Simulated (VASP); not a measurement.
# MgGaAu (P-62m) in VASP: single point with r2SCAN

Aim: the single point of MgGaAu with r2SCAN.

Program: VASP 6.6.1. These are calculated values, not measurements. Logs are shortened: lines on timing, memory, paths and dates and some standing lists are left out, and cuts for length are marked.

**1. The cell of the first run**

The structure is hexagonal, space group P-62m (No. 189). Conventional cell: a = 7.394 Å, b = 7.394 Å, c = 3.352 Å, α = 90.00°, β = 90.00°, γ = 120.00°. Au (site symmetry -62m) has 6 Ga at 2.69 Å and 3 Mg at 2.82 Å and 2 Au at 3.35 Å within 3.5 Å. Au (site symmetry -6) has 3 Ga at 2.66 Å and 6 Mg at 2.85 Å and 2 Au at 3.35 Å within 3.5 Å. Within 3.7 Å of Ga (site symmetry m2m) lie 4 Au at 2.66 to 2.69 Å and 6 Mg at 2.99 to 3.04 Å and 4 Ga at 3.35 to 3.64 Å. Within 3.7 Å of Mg (site symmetry m2m) lie 5 Au at 2.82 to 2.85 Å and 6 Ga at 2.99 to 3.04 Å and 2 Mg at 3.35 Å.

**2. Single point, r2SCAN**

The input, POSCAR:

```
MgGaAu
1.0
    7.3935821505     -0.0000002889      0.0000000000
   -3.6967908250      6.4030301117      0.0000000000
    0.0000000000      0.0000000000      3.3519030661
Au Ga Mg
3 3 3
Direct
    0.0000000000      0.0000000000      0.0000000000
    0.3333333333      0.6666666667      0.5000000000
    0.6666666667      0.3333333333      0.5000000000
    0.2842077954      0.0000000000      0.5000000000
    0.7157922046      0.7157922046      0.5000000000
    0.0000000000      0.2842077954      0.5000000000
    0.6191147424      0.0000000000      0.0000000000
    0.3808852576      0.3808852576      0.0000000000
    0.0000000000      0.6191147424      0.0000000000
```

The input, INCAR.step1:

```
  ALGO = Normal
  EDIFF = 1E-4
  ENCUT = 520
  GGA = PE
  ISMEAR = -1
  LASPH = T
  LCHARG = F
  LREAL = F
  LWAVE = T
  NBANDS = 49
  NELM = 80
  PREC = Accurate
  SIGMA = 0.1
```

The input, INCAR.step2:

```
  ALGO = Normal
  EDIFF = 1E-6
  ENCUT = 520
  ISIF = 2
  ISMEAR = -1
  ISTART = 1
  LASPH = T
  LCHARG = T
  LELF = T
  LMIXTAU = T
  LREAL = F
  LVHAR = T
  LWAVE = F
  METAGGA = R2SCAN
  NBANDS = 49
  NELM = 80
  PREC = Accurate
  SIGMA = 0.1
```

The input, KPOINTS:

```
k-points
0
Gamma
  6 6 10
```

Potentials or basis: VASP PAW PBE potentials, release 64 (Au, Ga_d, Mg).

On the command line:

```bash
> cat potpaw_PBE.64/Au/POTCAR potpaw_PBE.64/Ga_d/POTCAR potpaw_PBE.64/Mg/POTCAR > POTCAR
> cp INCAR.step1 INCAR
> mpirun -np 1 vasp_std > vasp.out
> cp INCAR.step2 INCAR
> mpirun -np 1 vasp_std > vasp.out
```

OUTCAR:

```text
EDIFF = 1E-6
   ENCUT = 520
   ISIF = 2
   ISMEAR = -1
   ISTART = 1
   LASPH = T
   LREAL = F
   METAGGA = R2SCAN
   NELM = 80
   PREC = Accurate

 ion  position               nearest neighbor table
   1  0.000  0.000  0.000-   6 2.69   6 2.69   5 2.69   5 2.69   4 2.69   4 2.69   9 2.82   8 2.82
                             7 2.82
   2  0.333  0.667  0.500-   4 2.66   6 2.66   5 2.66   9 2.85   9 2.85   7 2.85   7 2.85   8 2.85
                             8 2.85
   3  0.667  0.333  0.500-   6 2.66   4 2.66   5 2.66   7 2.85   7 2.85   9 2.85   9 2.85   8 2.85
                             8 2.85
   4  0.284  0.000  0.500-   2 2.66   3 2.66   1 2.69   1 2.69   7 2.99   7 2.99   8 3.04   8 3.04
                             9 3.04   9 3.04
   5  0.716  0.716  0.500-   3 2.66   2 2.66   1 2.69   1 2.69   8 2.99   8 2.99   7 3.04   7 3.04
                             9 3.04   9 3.04
   6  0.000  0.284  0.500-   3 2.66   2 2.66   1 2.69   1 2.69   9 2.99   9 2.99   7 3.04   7 3.04
                             8 3.04   8 3.04
   7  0.619  0.000  0.000-   1 2.82   3 2.85   3 2.85   2 2.85   2 2.85   4 2.99   4 2.99   5 3.04
                             5 3.04   6 3.04   6 3.04
   8  0.381  0.381  0.000-   1 2.82   2 2.85   2 2.85   3 2.85   3 2.85   5 2.99   5 2.99   4 3.04
                             4 3.04   6 3.04   6 3.04
   9  0.000  0.619  0.000-   1 2.82   2 2.85   2 2.85   3 2.85   3 2.85   6 2.99   6 2.99   4 3.04
                             4 3.04   5 3.04   5 3.04

  LATTYP: Found a hexagonal cell.
 ALAT       =     7.3935821505
 C/A-ratio  =     0.4533530565

  Lattice vectors:

 A1 = (   7.3935821505,  -0.0000002889,   0.0000000000)
 A2 = (  -3.6967908250,   6.4030301117,   0.0000000000)
 A3 = (   0.0000000000,   0.0000000000,   3.3519030661)

Analysis of symmetry for initial positions (statically):
=====================================================================
 Subroutine PRICEL returns:
 Original cell was already a primitive cell.

 Routine SETGRP: Setting up the symmetry group for a
 hexagonal supercell.

 Subroutine GETGRP returns: Found 12 space group operations
 (whereof 12 operations were pure point group operations)
 out of a pool of 24 trial point group operations.

The static configuration has the point symmetry D_3h.

Analysis of symmetry for dynamics (positions and initial velocities):
=====================================================================
 Subroutine PRICEL returns:
 Original cell was already a primitive cell.

[... 129 lines left out ...]
   POTIM  = 0.5000    time-step for ionic-motion
   TEBEG  =    0.0;   TEEND  =   0.0 temperature during run
   PSTRESS=    0.0 pullay stress
   NELECT =      78.0000    total number of electrons
   NUPDOWN=      -1.0000    fix difference up-down
   EMIN   =  10.00;   EMAX   =-10.00  energy-range for DOS
   EFERMI =   0.00;   METHOD = LEGACY
   ISMEAR =    -1;   SIGMA  =   0.10  broadening in eV -4-tet -1-fermi 0-gaus
   EFERMI_NEDOS =   21; number of points for ismear=-14 and -15
   IALGO  =     38    algorithm
   IMIX   =      4    mixing-type and parameters
     AMIX     =   0.40;   BMIX     =  1.00
     AMIX_MAG =   1.60;   BMIX_MAG =  1.00
  volume/ion in A,a.u.               =      17.63       118.98
  Fermi-wavevector in a.u.,A,eV,Ry     =   1.292000  2.441525 22.711704  1.669263
  Thomas-Fermi vector in A             =   2.423735
   LORBIT       =      0    0 simple, 1 ext, 2 COOP (PROOUT), +10 PAW based schemes
   METAGGA = R2SCAN    functional components
   LHFCALC =     F    Hartree Fock is set to
   AEXX    =    0.0000 exact exchange contribution
   IVDW    =     0    specifies the selected vdW correction
   LEPSILON=     F    determine dielectric tensor
   LRPA    =     F    only Hartree local field effects (RPA)
 non-spin polarized calculation
  energy-cutoff  :      520.00
  volume of cell :      158.68
 maximum number of plane-waves:      4356
 NGX is ok and might be reduce to    56
   NGX = 27   NGY = 27   NGZ = 13

 number of electron      78.0000020 magnetization

 Free energy of the ion-electron system (eV)
  ---------------------------------------------------
  ext. energy  EPLUGINS =         0.00000000
  ---------------------------------------------------
  free energy    TOTEN  =      -202.69469353 eV

  energy without entropy =     -202.61759096  energy(sigma->0) =     -202.65614225

 E-fermi :   6.5889     XC(G=0): -11.9440

 val. band max:        6.5793146849   @ k =   0.1667   0.0000   0.2000
 cond. band min:       6.6257784872   @ k =   0.5000   0.0000   0.4000
 fundamental gap:      0.0464638023
 Fermi energy:         6.5889362409

 k-point     1 :       0.0000    0.0000    0.0000
  band No.  band energies     occupation
      1      -8.9821      2.00000
      2      -8.9611      2.00000
      3      -8.9611      2.00000
      4      -8.9200      2.00000
      5      -8.9200      2.00000
      6      -8.9091      2.00000
[... 1237 lines left out ...]
     48      11.7137      0.00000
     49      12.3316      0.00000

 [... further k-points ...]

------------------------ aborting loop because EDIFF is reached ----------------------------------------

  FORCE on cell =-STRESS in cart. coord.  units (eV):
  Direction    XX          YY          ZZ          XY          YZ          ZX
  --------------------------------------------------------------------------------------
  -------------------------------------------------------------------------------------
  Total       -0.2582279     -0.2582279     -0.2148178     -0.0000000      0.0000000     -0.0000000
  in kB       -2.6072450     -2.6072450     -2.1689470     -0.0000000      0.0000000     -0.0000000
  external PRESSURE =      -2.4611457 kB  Pullay stress =       0.0000000 kB

 VOLUME and BASIS-vectors are now :
 -----------------------------------------------------------------------------
  energy-cutoff  :      520.00
  volume of cell :      158.68
      direct lattice vectors                 reciprocal lattice vectors
     7.393582151 -0.000000289  0.000000000     0.135252440  0.078088025  0.000000000
    -3.696790825  6.403030112  0.000000000     0.000000006  0.156176061  0.000000000
     0.000000000  0.000000000  3.351903066     0.000000000  0.000000000  0.298337983

 POSITION                                       TOTAL-FORCE (eV/Angst)
 -----------------------------------------------------------------------------------
      0.00000      0.00000      0.00000        -0.000000     -0.000000      0.000000
      0.00000      4.26869      1.67595        -0.000000     -0.000000      0.000000
      3.69679      2.13434      1.67595        -0.000000     -0.000000      0.000000
      2.10131     -0.00000      1.67595         0.017034     -0.000000      0.000000
      2.64613      4.58324      1.67595        -0.008517     -0.014752      0.000000
     -1.05066      1.81979      1.67595        -0.008517      0.014752      0.000000
      4.57748     -0.00000      0.00000         0.000727     -0.000000      0.000000
      1.40805      2.43882      0.00000        -0.000364     -0.000630     -0.000000
     -2.28874      3.96421      0.00000        -0.000364      0.000630      0.000000
 -----------------------------------------------------------------------------------
    total drift:                               -0.000175     -0.000303     -0.000000

  FREE ENERGIE OF THE ION-ELECTRON SYSTEM (eV)
  ---------------------------------------------------
  free  energy   TOTEN  =      -202.6946935322 eV

  energy  without entropy=     -202.6175909586  energy(sigma->0) =     -202.65614225
```

OUTCAR.step1:

```text
EDIFF = 1E-4
   ENCUT = 520
   GGA = PE
   ISMEAR = -1
   LASPH = T
[... 1505 lines left out ...]
     -1.05066      1.81979      1.67595         0.003648     -0.006319      0.000000
      4.57748     -0.00000      0.00000        -0.008398      0.000000     -0.000000
      1.40805      2.43882      0.00000         0.004199      0.007273     -0.000000
     -2.28874      3.96421      0.00000         0.004199     -0.007273     -0.000000
 -----------------------------------------------------------------------------------
    total drift:                                0.000005      0.000008      0.000000

  FREE ENERGIE OF THE ION-ELECTRON SYSTEM (eV)
  ---------------------------------------------------
  free  energy   TOTEN  =       -26.8878624793 eV

  energy  without entropy=      -26.8041266936  energy(sigma->0) =      -26.84599459
```

Run time: 49 min. Hardware: 1 thread of Intel Xeon 8259CL, shared host; peak memory 0.48 GiB.

Results:

| Item | Value |
| --- | --- |
| Free energy | -202.6947 eV |
| Pressure | -0.2 GPa |
| Largest force | 0.017 eV/Å |
| Band gap on the k mesh | zero (bands 39 and 40 overlap by 3.05 eV) |

Forces in eV/Å, atoms in the order of the input:
```
Au   0.000  0.000  0.000
Au   0.000  0.000  0.000
Au   0.000  0.000  0.000
Ga   0.017  0.000  0.000
Ga  -0.009 -0.015  0.000
Ga  -0.009  0.015  0.000
Mg   0.001  0.000  0.000
Mg   0.000 -0.001  0.000
Mg   0.000  0.001  0.000
```

Levels at points of the mesh, in eV from the Fermi level:
| k point | band 35 | band 36 | band 37 | band 38 | band 39 | band 40 | band 41 | band 42 | band 43 | band 44 |
| --- | --- | --- | --- | --- | --- | --- | --- | --- | --- | --- |
| (0.00, 0.00, 0.00) | -4.51 | -4.15 | -4.15 | 1.54 | 1.54 | 1.73 | 3.06 | 4.01 | 4.01 | 5.02 |
| (0.50, 0.00, 0.00) | -3.18 | -2.80 | -1.68 | -1.45 | -1.42 | 1.66 | 3.58 | 3.74 | 3.97 | 4.23 |
| (0.00, 0.00, 0.50) | -2.70 | -2.39 | -1.88 | -1.88 | -1.63 | -1.06 | -1.06 | -0.89 | 2.23 | 2.23 |
| (0.50, 0.00, 0.50) | -3.31 | -2.75 | -2.27 | -1.13 | -0.63 | -0.33 | 0.54 | 0.97 | 1.96 | 2.26 |

Caveat: the PAW data sets were made with another functional, which shifts forces and pressure a little; spin-orbit coupling is left out, which moves the levels of the heavy elements.

The gap in the log of VASP goes by the Fermi energy; the results here count the filled bands.